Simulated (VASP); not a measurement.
# TlSb4F13 (I4/m) in VASP: single point with PBE

Aim: the single point of TlSb4F13 with PBE.

All numbers are computed with VASP 6.6.1; they aren't measurements. Logs are shortened: lines on timing, memory, paths and dates and some standing lists are left out, and cuts for length are marked.

## 1. The cell of the first run

It takes space group I4/m (No. 87, tetragonal). Conventional cell: a = 9.637 Å, b = 9.637 Å, c = 6.584 Å, α = 90.00°, β = 90.00°, γ = 90.00°. Tl (site symmetry 4/m) has 14 F at 2.81 to 3.47 Å within 3.7 Å. Sb (site symmetry m) has 3 F at 1.95 to 2.10 Å within 2.6 Å. F (site symmetry 1) has 1 Sb at 2.10 Å and 2 F at 2.50 to 2.70 Å within 2.8 Å. F (site symmetry m) has 1 Sb at 1.95 Å and 2 F at 2.50 Å within 2.6 Å. Within 3.6 Å of F (site symmetry 4/m) lie 8 F at 2.70 Å and 4 Sb at 2.88 Å and 2 Tl at 3.29 Å.

## 2. Single point, PBE

The input, INCAR:

```
PREC     = Accurate       # precision mode
ENCUT    = 520            # plane-wave cutoff, eV
EDIFF    = 1E-7           # SCF threshold, eV
ISMEAR   = -1             # smearing method
SIGMA    = 0.02           # smearing width, eV
LREAL    = Auto         
LASPH    = True           # aspherical terms in the spheres
NELM     = 100            # most SCF steps
ALGO     = Normal         # electronic algorithm
ISIF     = 2              # what is computed and relaxed
LWAVE    = False          # write WAVECAR
LCHARG   = False          # write CHGCAR
GGA      = PE             # functional
NBANDS   = 77             # bands
```

The input, KPOINTS:

```
Automatic mesh
0
Gamma
  4 4 4
```

The input, POSCAR:

```
TlSb4F13
1.0
   -4.8185000000      4.8185000000      3.2920000000
    4.8185000000     -4.8185000000      3.2920000000
    4.8185000000      4.8185000000     -3.2920000000
Tl Sb F
1 4 13
Direct
    0.5000000000      0.5000000000      0.0000000000
    0.2980000000      0.0194000000      0.3174000000
    0.0194000000      0.7020000000      0.7214000000
    0.7020000000      0.9806000000      0.6826000000
    0.9806000000      0.2980000000      0.2786000000
    0.1390000000      0.0280000000      0.6950000000
    0.0280000000      0.3330000000      0.8890000000
    0.3330000000      0.4440000000      0.3050000000
    0.4440000000      0.1390000000      0.1110000000
    0.8610000000      0.9720000000      0.3050000000
    0.9720000000      0.6670000000      0.1110000000
    0.6670000000      0.5560000000      0.6950000000
    0.5560000000      0.8610000000      0.8890000000
    0.8470000000      0.5970000000      0.4440000000
    0.5970000000      0.1530000000      0.7500000000
    0.1530000000      0.4030000000      0.5560000000
    0.4030000000      0.8470000000      0.2500000000
    0.0000000000      0.0000000000      0.0000000000
```

Potentials or basis: VASP PAW PBE potentials, release 64 (Tl_d, Sb, F).

Started as:

```sh
> cat potpaw_PBE.64/Tl_d/POTCAR potpaw_PBE.64/Sb/POTCAR potpaw_PBE.64/F/POTCAR > POTCAR
> mpirun -np 1 vasp_std > vasp.out
```

OUTCAR:

```text
PREC = Accurate
   ENCUT = 520
   EDIFF = 1E-7
   ISMEAR = -1
   LREAL = Auto
   LASPH = True
   NELM = 100
   ISIF = 2
   GGA = PE

 ion  position               nearest neighbor table
   1  0.500  0.500  0.000-   9 2.81  13 2.81   6 2.81  10 2.81  12 2.81   8 2.81   7 2.81  11 2.81

   2  0.298  0.019  0.317-  17 1.95  11 2.10   9 2.10
   3  0.019  0.702  0.721-  14 1.95  12 2.10   6 2.10
   4  0.702  0.981  0.683-  15 1.95   7 2.10  13 2.10
   5  0.981  0.298  0.279-  16 1.95   8 2.10  10 2.10
   6  0.139  0.028  0.695-   3 2.10   1 2.81
   7  0.028  0.333  0.889-   4 2.10   1 2.81
   8  0.333  0.444  0.305-   5 2.10   1 2.81
   9  0.444  0.139  0.111-   2 2.10   1 2.81
  10  0.861  0.972  0.305-   5 2.10   1 2.81
  11  0.972  0.667  0.111-   2 2.10   1 2.81
  12  0.667  0.556  0.695-   3 2.10   1 2.81
  13  0.556  0.861  0.889-   4 2.10   1 2.81
  14  0.847  0.597  0.444-   3 1.95
  15  0.597  0.153  0.750-   4 1.95
  16  0.153  0.403  0.556-   5 1.95
  17  0.403  0.847  0.250-   2 1.95
  18  0.000  0.000  0.000-

  LATTYP: Found a body centered tetragonal cell.
 ALAT       =     9.6370000000
 C/A-ratio  =     0.6832001660

  Lattice vectors:

 A1 = (  -4.8185000000,   4.8185000000,   3.2920000000)
 A2 = (   4.8185000000,  -4.8185000000,   3.2920000000)
 A3 = (   4.8185000000,   4.8185000000,  -3.2920000000)

Analysis of symmetry for initial positions (statically):
=====================================================================
 Subroutine PRICEL returns:
 Original cell was already a primitive cell.

 Routine SETGRP: Setting up the symmetry group for a
 body centered tetragonal supercell.

 Subroutine GETGRP returns: Found  8 space group operations
 (whereof  8 operations were pure point group operations)
 out of a pool of 16 trial point group operations.

The static configuration has the point symmetry C_4h.

Analysis of symmetry for dynamics (positions and initial velocities):
=====================================================================
 Subroutine PRICEL returns:
 Original cell was already a primitive cell.

 Routine SETGRP: Setting up the symmetry group for a
 body centered tetragonal supercell.

 Subroutine GETGRP returns: Found  8 space group operations
 (whereof  8 operations were pure point group operations)
 out of a pool of 16 trial point group operations.

The dynamic configuration has the point symmetry C_4h.

 Subroutine INISYM returns: Found  8 space group operations
 (whereof  8 operations are pure point group operations),
 and found     1 'primitive' translations

----------------------------------------------------------------------------------------

                                     Primitive cell

  volume of cell :     305.7339

  direct lattice vectors                    reciprocal lattice vectors
    -4.818500000  4.818500000  3.292000000     0.000000000  0.103766732  0.151883354
     4.818500000 -4.818500000  3.292000000     0.103766732  0.000000000  0.151883354
     4.818500000  4.818500000 -3.292000000     0.103766732  0.103766732  0.000000000

  length of vectors
     7.567902517  7.567902517  7.567902517     0.183945883  0.183945883  0.146748320

  position of ions in fractional coordinates (direct lattice)
     0.500000000  0.500000000  0.000000000
     0.298000000  0.019400000  0.317400000
     0.019400000  0.702000000  0.721400000
     0.702000000  0.980600000  0.682600000
     0.980600000  0.298000000  0.278600000
     0.139000000  0.028000000  0.695000000
[... 10 lines left out ...]
     0.403000000  0.847000000  0.250000000
     0.000000000  0.000000000  0.000000000

  ion indices of the primitive-cell ions
   primitive index   ion index
                 1           1
                 2           2
                 3           3
                 4           4
                 5           5
                 6           6
[... 10 lines left out ...]
                17          17
                18          18

----------------------------------------------------------------------------------------

 KPOINTS: Automatic mesh

Automatic generation of k-mesh.
 Grid dimensions read from file:
 generate k-points for:    4    4    4

 Generating k-lattice:

  Cartesian coordinates                     Fractional coordinates (reciprocal lattice)
     0.000000000  0.025941683  0.037970838     0.250000000  0.000000000 -0.000000000
     0.025941683  0.000000000  0.037970838     0.000000000  0.250000000 -0.000000000
     0.025941683  0.025941683  0.000000000     0.000000000  0.000000000  0.250000000

  Length of vectors
     0.045986471  0.045986471  0.036687080

  Shift w.r.t. Gamma in fractional coordinates (k-lattice)
     0.000000000  0.000000000  0.000000000

 Subroutine IBZKPT returns following result:
 ===========================================

 Found     14 irreducible k-points:

 Following reciprocal coordinates:
            Coordinates               Weight
  0.000000  0.000000  0.000000      1.000000
  0.250000 -0.000000  0.000000      8.000000
  0.500000 -0.000000  0.000000      4.000000
  0.250000  0.250000  0.000000      8.000000
  0.500000  0.250000  0.000000      8.000000
 -0.250000  0.500000  0.000000      8.000000
 -0.250000  0.250000  0.000000      4.000000
  0.500000  0.500000  0.000000      2.000000
  0.250000  0.250000  0.250000      2.000000
 -0.250000  0.250000  0.250000      4.000000
  0.500000  0.500000  0.250000      4.000000
 -0.250000  0.500000  0.250000      8.000000
 -0.250000 -0.250000  0.250000      2.000000
  0.500000  0.500000  0.500000      1.000000
   k-points           NKPTS =     14   k-points in BZ     NKDIM =     14   number of bands    NBANDS=     77
   number of dos      NEDOS =    301   number of ions     NIONS =     18
   total plane-waves  NPLWV = 175616
   dimension x,y,z NGX =    56 NGY =   56 NGZ =   56
   dimension x,y,z NGXF=   112 NGYF=  112 NGZF=  112
   ions per type =               1   4  13
   NGX,Y,Z   is equivalent  to a cutoff of  12.30, 12.30, 12.30 a.u.
   NGXF,Y,Z  is equivalent  to a cutoff of  24.60, 24.60, 24.60 a.u.
 SYSTEM =  unknown system
   PREC   = accura    normal or accurate (medium, high low for compatibility)
   ISTART =      0    job   : 0-new  1-cont  2-samecut
   ICHARG =      2    charge: 1-file 2-atom 10-const
   ISPIN  =      1    spin polarized calculation?
   LNONCOLLINEAR =      F non collinear calculations
   LSORBIT =      F    spin-orbit coupling
   LASPH  =      T    aspherical Exc in radial PAW
   ENCUT  =  520.0 eV  38.22 Ry    6.18 a.u.  14.07 14.07 14.07*2*pi/ulx,y,z
   NELM   =    100;   NELMIN=  2; NELMDL= -5     # of ELM steps
   EDIFF  = 0.1E-06   stopping-criterion for ELM
   LREAL  =      T    real-space projection
   EDIFFG = 0.1E-05   stopping-criterion for IOM
   NSW    =      0    number of steps for IOM
   IBRION =     -1    ionic relax: 0-MD 1-quasi-New 2-CG
   NFREE  =      0    steps in history (QN), initial steepest desc. (CG)
   ISIF   =      2    stress and relaxation
   ISYM   =      2    0-nonsym 1-usesym 2-fastsym
   POTIM  = 0.5000    time-step for ionic-motion
   TEBEG  =    0.0;   TEEND  =   0.0 temperature during run
   PSTRESS=    0.0 pullay stress
   NELECT =     124.0000    total number of electrons
   NUPDOWN=      -1.0000    fix difference up-down
   EMIN   =  10.00;   EMAX   =-10.00  energy-range for DOS
   EFERMI =   0.00;   METHOD = LEGACY
   ISMEAR =    -1;   SIGMA  =   0.02  broadening in eV -4-tet -1-fermi 0-gaus
   EFERMI_NEDOS =   21; number of points for ismear=-14 and -15
   IALGO  =     38    algorithm
   IMIX   =      4    mixing-type and parameters
     AMIX     =   0.40;   BMIX     =  1.00
     AMIX_MAG =   1.60;   BMIX_MAG =  1.00
  volume/ion in A,a.u.               =      16.99       114.62
  Fermi-wavevector in a.u.,A,eV,Ry     =   1.211809  2.289987 19.979901  1.468481
  Thomas-Fermi vector in A             =   2.347313
   LORBIT       =      0    0 simple, 1 ext, 2 COOP (PROOUT), +10 PAW based schemes
   GGA     = PE    functional components
   LHFCALC =     F    Hartree Fock is set to
   AEXX    =    0.0000 exact exchange contribution
   IVDW    =     0    specifies the selected vdW correction
   LEPSILON=     F    determine dielectric tensor
   LRPA    =     F    only Hartree local field effects (RPA)
 non-spin polarized calculation
  energy-cutoff  :      520.00
  volume of cell :      305.73
 maximum number of plane-waves:      8264
   NGX = 29   NGY = 29   NGZ = 29

 number of electron     123.9999980 magnetization

 Free energy of the ion-electron system (eV)
  ---------------------------------------------------
  ext. energy  EPLUGINS =         0.00000000
  ---------------------------------------------------
  free energy    TOTEN  =       -79.18209102 eV

  energy without entropy =      -79.18209102  energy(sigma->0) =      -79.18209102

 E-fermi :   2.1870     XC(G=0):  -9.0433

 val. band max:        1.6395634842   @ k =  -0.2500  -0.2500   0.2500
 cond. band min:       3.7173422307   @ k =   0.5000   0.5000   0.5000
 fundamental gap:      2.0777787465
 Fermi energy:         2.1870047588

 k-point     1 :       0.0000    0.0000    0.0000
  band No.  band energies     occupation
      1     -21.4103      2.00000
      2     -21.3084      2.00000
      3     -21.2905      2.00000
      4     -21.2905      2.00000
      5     -20.0812      2.00000
      6     -20.0154      2.00000
[... 66 lines left out ...]
     73       7.2111      0.00000
     74       8.0035      0.00000

 k-point     2 :       0.2500   -0.0000    0.0000
  band No.  band energies     occupation
      1     -21.3899      2.00000
      2     -21.3174      2.00000
      3     -21.2956      2.00000
      4     -21.2952      2.00000
      5     -20.0892      2.00000
      6     -20.0247      2.00000
[... 66 lines left out ...]
     73       7.3525      0.00000
     74       7.7977      0.00000

 k-point     3 :       0.5000   -0.0000    0.0000
  band No.  band energies     occupation
      1     -21.3475      2.00000
      2     -21.3462      2.00000
      3     -21.3016      2.00000
      4     -21.3014      2.00000
      5     -20.0965      2.00000
      6     -20.0257      2.00000
[... 836 lines left out ...]
     73       7.2604      0.00000
     74       7.5916      0.00000

 k-point    14 :       0.5000    0.5000    0.5000
  band No.  band energies     occupation
      1     -21.3708      2.00000
      2     -21.3143      2.00000
      3     -21.3143      2.00000
      4     -21.2975      2.00000
      5     -20.1280      2.00000
      6     -20.0326      2.00000
[... 66 lines left out ...]
     73       7.4593      0.00000
     74       7.5012      0.00000
 [bands above 74 left out]

------------------------ aborting loop because EDIFF is reached ----------------------------------------

  FORCE on cell =-STRESS in cart. coord.  units (eV):
  Direction    XX          YY          ZZ          XY          YZ          ZX
  --------------------------------------------------------------------------------------
  -------------------------------------------------------------------------------------
  Total       -4.4142442     -4.4142442    -10.2046179     -0.0000004      0.0000000      0.0000000
  in kB      -23.1325438    -23.1325438    -53.4765997     -0.0000022      0.0000000      0.0000000
  external PRESSURE =     -33.2472291 kB  Pullay stress =       0.0000000 kB

 VOLUME and BASIS-vectors are now :
 -----------------------------------------------------------------------------
  energy-cutoff  :      520.00
  volume of cell :      305.73
      direct lattice vectors                 reciprocal lattice vectors
    -4.818500000  4.818500000  3.292000000     0.000000000  0.103766732  0.151883354
     4.818500000 -4.818500000  3.292000000     0.103766732  0.000000000  0.151883354
     4.818500000  4.818500000 -3.292000000     0.103766732  0.103766732  0.000000000

 POSITION                                       TOTAL-FORCE (eV/Angst)
 -----------------------------------------------------------------------------------
      0.00000      0.00000      3.29200        -0.000000      0.000000     -0.000000
      0.18696      2.87183      0.00000        -1.675374     -3.494187     -0.000000
      6.76517      0.18696     -0.00000         3.494187     -1.675374      0.000000
      4.63154      1.94667      3.29200         1.675374      3.494187      0.000000
     -1.94667      4.63154      3.29200        -3.494187      1.675374     -0.000000
      2.81400      3.88371     -1.73818        -0.761106      0.884699     -1.112555
[... 10 lines left out ...]
      3.34404     -0.93479      3.29200         0.256216      1.329586      0.000000
      0.00000      0.00000      0.00000        -0.000000      0.000000     -0.000000
 -----------------------------------------------------------------------------------
    total drift:                                0.000000     -0.000000      0.000000

  FREE ENERGIE OF THE ION-ELECTRON SYSTEM (eV)
  ---------------------------------------------------
  free  energy   TOTEN  =       -79.1820910176 eV

  energy  without entropy=      -79.1820910176  energy(sigma->0) =      -79.18209102
```

Wall time 6.7 min (1 thread of Intel Xeon Platinum 8488C (Sapphire Rapids), shared host); peak memory 0.52 GiB.

Results:

```yaml
Free_energy: -79.1821 eV
Pressure: -3.3 GPa
Largest_force: 3.875 eV/Å
Band_gap_on_the_k_mesh: 2.08 eV, indirect (least direct gap 2.22 eV)
```

Forces on the atoms (eV/Å):
```
Tl   0.000  0.000  0.000
Sb  -1.675 -3.494  0.000
Sb   3.494 -1.675  0.000
Sb   1.675  3.494  0.000
Sb  -3.494  1.675  0.000
F   -0.761  0.885 -1.113
F   -0.885 -0.761 -1.113
F    0.761 -0.885 -1.113
F    0.885  0.761 -1.113
F    0.761 -0.885  1.113
F    0.885  0.761  1.113
F   -0.761  0.885  1.113
F   -0.885 -0.761  1.113
F   -1.330  0.256  0.000
F   -0.256 -1.330  0.000
F    1.330 -0.256  0.000
F    0.256  1.330  0.000
F    0.000  0.000  0.000
```

Caveat: spin-orbit coupling is left out, which moves the levels of the heavy elements; forces of over 1 eV/Å act on the atoms, so gaps and moduli don't describe the material at rest.
